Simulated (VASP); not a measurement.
# YB6 (Pm-3m) in VASP: notebook, part 2 of 2

VASP 6.6.1. Earlier steps stand in the parts before.

## 4. Relaxation of the atoms, PBEsol (a relaxed cell with its volume scaled by 1.06)

INCAR reads:

```
SYSTEM = YB6
PREC = Accurate ; ENCUT = 700
EDIFF = 1E-7 ; ISMEAR = 0
SIGMA = 0.1 ; LREAL = .FALSE.
LASPH = .TRUE. ; NELM = 100
ALGO = Normal ; ISIF = 2
LWAVE = .FALSE. ; LCHARG = .FALSE.
GGA = PS ; IBRION = 2
NSW = 80 ; EDIFFG = -0.002
KPAR = 8
```

KPOINTS reads:

```
Automatic mesh
0
G
  10 10 10
  0 0 0
```

POSCAR reads:

```
YB6                                     
1.0
    4.1571758937      0.0000000000      0.0000000000
    0.0000000000      4.1571758937      0.0000000000
    0.0000000000      0.0000000000      4.1571758937
  Y               B             
     1     6
Direct
     0.0000000000000000    0.0000000000000000    0.0000000000000000
     0.1987109728084349    0.5000000000000000    0.5000000000000000
     0.5000000000000000    0.1987109728084349    0.5000000000000000
     0.8012890271915651    0.5000000000000000    0.5000000000000000
     0.5000000000000000    0.8012890271915651    0.5000000000000000
     0.5000000000000000    0.5000000000000000    0.1987109728084349
     0.5000000000000000    0.5000000000000000    0.8012890271915651
```

On the command line:

```
$ cat potpaw_PBE.64/Y_sv/POTCAR potpaw_PBE.64/B/POTCAR > POTCAR
$ mpirun -np 8 vasp_std > vasp.out
```

Wall time 23 s (8 MPI ranks of AMD EPYC 9R45 (Zen 5), shared host); peak memory 0.31 GiB.

It converged, with:

```yaml
Free_energy: -51.7466 eV
Energy_gained_by_relaxing: 0.3 meV/atom
Ionic_steps: 3
Pressure_after_relaxing: -9.3 GPa
Band_gap_on_the_k_mesh: none (metal or under the smearing width)
```

The path:
| step | energy change (eV) | largest force (eV/Å) | pressure (GPa) |
| --- | --- | --- | --- |
| 1 | 0.0000 | 0.2065 | -9.46 |
| 2 | 0.0065 | 0.4222 | -8.91 |
| 3 | -0.0020 | 0.0000 | -9.30 |

Final structure:
```
CELL_PARAMETERS angstrom
4.15718 0.00000 0.00000
0.00000 4.15718 0.00000
0.00000 0.00000 4.15718
ATOMIC_POSITIONS crystal
Y 0.00000 0.00000 0.00000
B 0.19949 0.50000 0.50000
B 0.50000 0.19949 0.50000
B 0.80051 0.50000 0.50000
B 0.50000 0.80051 0.50000
B 0.50000 0.50000 0.19949
B 0.50000 0.50000 0.80051
```

Levels at points of the mesh, in eV from the Fermi level:
```tsv
k point	band 11	band 12	band 13	band 14	band 15	band 16	band 17	band 18
(0.00, 0.00, 0.00)	-6.93	-1.93	-1.93	-1.93	0.93	0.93	1.12	1.12
(0.50, 0.00, 0.00)	-3.78	-3.78	-3.27	-2.48	-1.31	1.10	1.10	1.42
(0.50, 0.50, 0.00)	-4.43	-4.43	-2.92	-2.92	1.46	1.46	1.75	2.18
(0.50, 0.50, 0.50)	-5.74	-2.49	-2.49	-2.49	2.34	2.65	2.65	2.90
```

Caveat: the PAW data sets were made with another functional, which shifts forces and pressure a little.

## 5. Relaxation of the atoms, PBEsol (a relaxed cell with its volume scaled by 0.91)

INCAR is that of step 4.

KPOINTS is that of step 4.

POSCAR, as its differences from that of step 4:

```diff
@@ -2,5 +2,5 @@
 1.0
-    4.1571758937      0.0000000000      0.0000000000
-    0.0000000000      4.1571758937      0.0000000000
-    0.0000000000      0.0000000000      4.1571758937
+    3.9510292299      0.0000000000      0.0000000000
+    0.0000000000      3.9510292299      0.0000000000
+    0.0000000000      0.0000000000      3.9510292299
   Y               B
```

On the command line:

```
$ cat potpaw_PBE.64/Y_sv/POTCAR potpaw_PBE.64/B/POTCAR > POTCAR
$ mpirun -np 8 vasp_std > vasp.out
```

Wall time 24 s (8 MPI ranks of AMD EPYC 9R45 (Zen 5), shared host); peak memory 0.3 GiB.

Results (log left out):

```
Free energy               : -51.5175 eV
Energy gained by relaxing : 0.7 meV/atom
Ionic steps               : 3
Pressure after relaxing   : 19.8 GPa
Band gap on the k mesh    : none (metal or under the smearing width)
```

The path:
```
step  energy change (eV)  largest force (eV/Å)  pressure (GPa)
   1              0.0000                0.3936           20.02
   2              0.0586                1.4348           19.19
   3             -0.0049                0.0004           19.76
```

Final structure:
```
Y B
1.0
     3.95103    0.00000    0.00000
     0.00000    3.95103    0.00000
     0.00000    0.00000    3.95103
Y B
1 6
Direct
  0.00000 0.00000 0.00000
  0.19766 0.50000 0.50000
  0.50000 0.19766 0.50000
  0.80234 0.50000 0.50000
  0.50000 0.80234 0.50000
  0.50000 0.50000 0.19766
  0.50000 0.50000 0.80234
```

Levels at points of the mesh, in eV from the Fermi level:
```tsv
k point	band 11	band 12	band 13	band 14	band 15	band 16	band 17	band 18
(0.00, 0.00, 0.00)	-7.33	-2.07	-2.07	-2.07	1.09	1.09	1.09	1.20
(0.50, 0.00, 0.00)	-4.13	-4.13	-3.51	-2.95	-1.33	1.42	1.42	1.72
(0.50, 0.50, 0.00)	-4.98	-4.98	-3.11	-3.11	1.70	1.70	2.15	2.64
(0.50, 0.50, 0.50)	-6.25	-2.60	-2.60	-2.60	3.13	3.29	3.29	3.74
```

Caveat: the PAW data sets were made with another functional, which shifts forces and pressure a little.

## 6. Relaxation of the atoms, PBEsol (a relaxed cell with its volume scaled by 1.09)

INCAR is that of step 5.

KPOINTS is that of step 5.

POSCAR, as its differences from that of step 5:

```diff
@@ -2,5 +2,5 @@
 1.0
-    3.9510292299      0.0000000000      0.0000000000
-    0.0000000000      3.9510292299      0.0000000000
-    0.0000000000      0.0000000000      3.9510292299
+    4.1960302569      0.0000000000      0.0000000000
+    0.0000000000      4.1960302569      0.0000000000
+    0.0000000000      0.0000000000      4.1960302569
   Y               B
```

Potentials or basis: VASP PAW PBE potentials, release 64 (Y_sv, B).

On the command line:

```
$ cat potpaw_PBE.64/Y_sv/POTCAR potpaw_PBE.64/B/POTCAR > POTCAR
$ mpirun -np 8 vasp_std > vasp.out
```

Run time: 24 s. Hardware: 8 MPI ranks of AMD EPYC 9R45 (Zen 5), shared host; peak memory 0.31 GiB.

The run converged. Its results:

```
Free energy               : -51.6046 eV
Energy gained by relaxing : 0.6 meV/atom
Ionic steps               : 3
Pressure after relaxing   : -13.1 GPa
Band gap on the k mesh    : none (metal or under the smearing width)
```

The path:
```tsv
step	energy change (eV)	largest force (eV/Å)	pressure (GPa)
1	0.0000	0.2966	-13.29
2	0.0104	0.5367	-12.52
3	-0.0045	0.0001	-13.05
```

Final structure:
```yaml
crystal:
  lattice:
    - [4.19603, 0.00000, 0.00000]
    - [0.00000, 4.19603, 0.00000]
    - [0.00000, 0.00000, 4.19603]
  atoms:
    - { symbol: Y, position: [0.00000, 0.00000, 0.00000] }
    - { symbol: B, position: [0.19992, 0.50000, 0.50000] }
    - { symbol: B, position: [0.50000, 0.19992, 0.50000] }
    - { symbol: B, position: [0.80008, 0.50000, 0.50000] }
    - { symbol: B, position: [0.50000, 0.80008, 0.50000] }
    - { symbol: B, position: [0.50000, 0.50000, 0.19992] }
    - { symbol: B, position: [0.50000, 0.50000, 0.80008] }
```

Levels at points of the mesh, in eV from the Fermi level:
| k point | band 10 | band 11 | band 12 | band 13 | band 14 | band 15 | band 16 | band 17 | band 18 |
| --- | --- | --- | --- | --- | --- | --- | --- | --- | --- |
| (0.00, 0.00, 0.00) | -6.85 | -6.85 | -1.91 | -1.91 | -1.91 | 0.88 | 0.88 | 1.13 | 1.13 |
| (0.50, 0.00, 0.00) | -6.35 | -3.72 | -3.72 | -3.22 | -2.39 | -1.31 | 1.04 | 1.04 | 1.37 |
| (0.50, 0.50, 0.00) | -6.50 | -4.34 | -4.34 | -2.88 | -2.88 | 1.42 | 1.42 | 1.68 | 2.10 |
| (0.50, 0.50, 0.50) | -5.64 | -5.64 | -2.47 | -2.47 | -2.47 | 2.21 | 2.54 | 2.54 | 2.76 |

Caveat: the PAW data sets were made with another functional, which shifts forces and pressure a little.

## 7. Summary

```tsv
cell	gap on the mesh (eV)	pressure (GPa)
atoms relaxed from: a relaxed cell with its volume scaled by 1.03	none	-5.0
atoms relaxed from: a relaxed cell with its volume scaled by 0.94	none	12.2
atoms relaxed from: a relaxed cell with its volume scaled by 1.06	none	-9.3
atoms relaxed from: a relaxed cell with its volume scaled by 0.91	none	19.8
atoms relaxed from: a relaxed cell with its volume scaled by 1.09	none	-13.1
```

Alike in all rows: task relaxation of the atoms; level PBEsol; potentials or basis VASP PAW PBE potentials, release 64 (Y_sv, B); no spin polarisation; k mesh 10 × 10 × 10; cutoff (eV) 700; smearing gaussian 0.1 eV.

Caveats: the PAW data sets were made with another functional, which shifts forces and pressure a little.

Absolute energies hang on the potentials; compare differences alone.
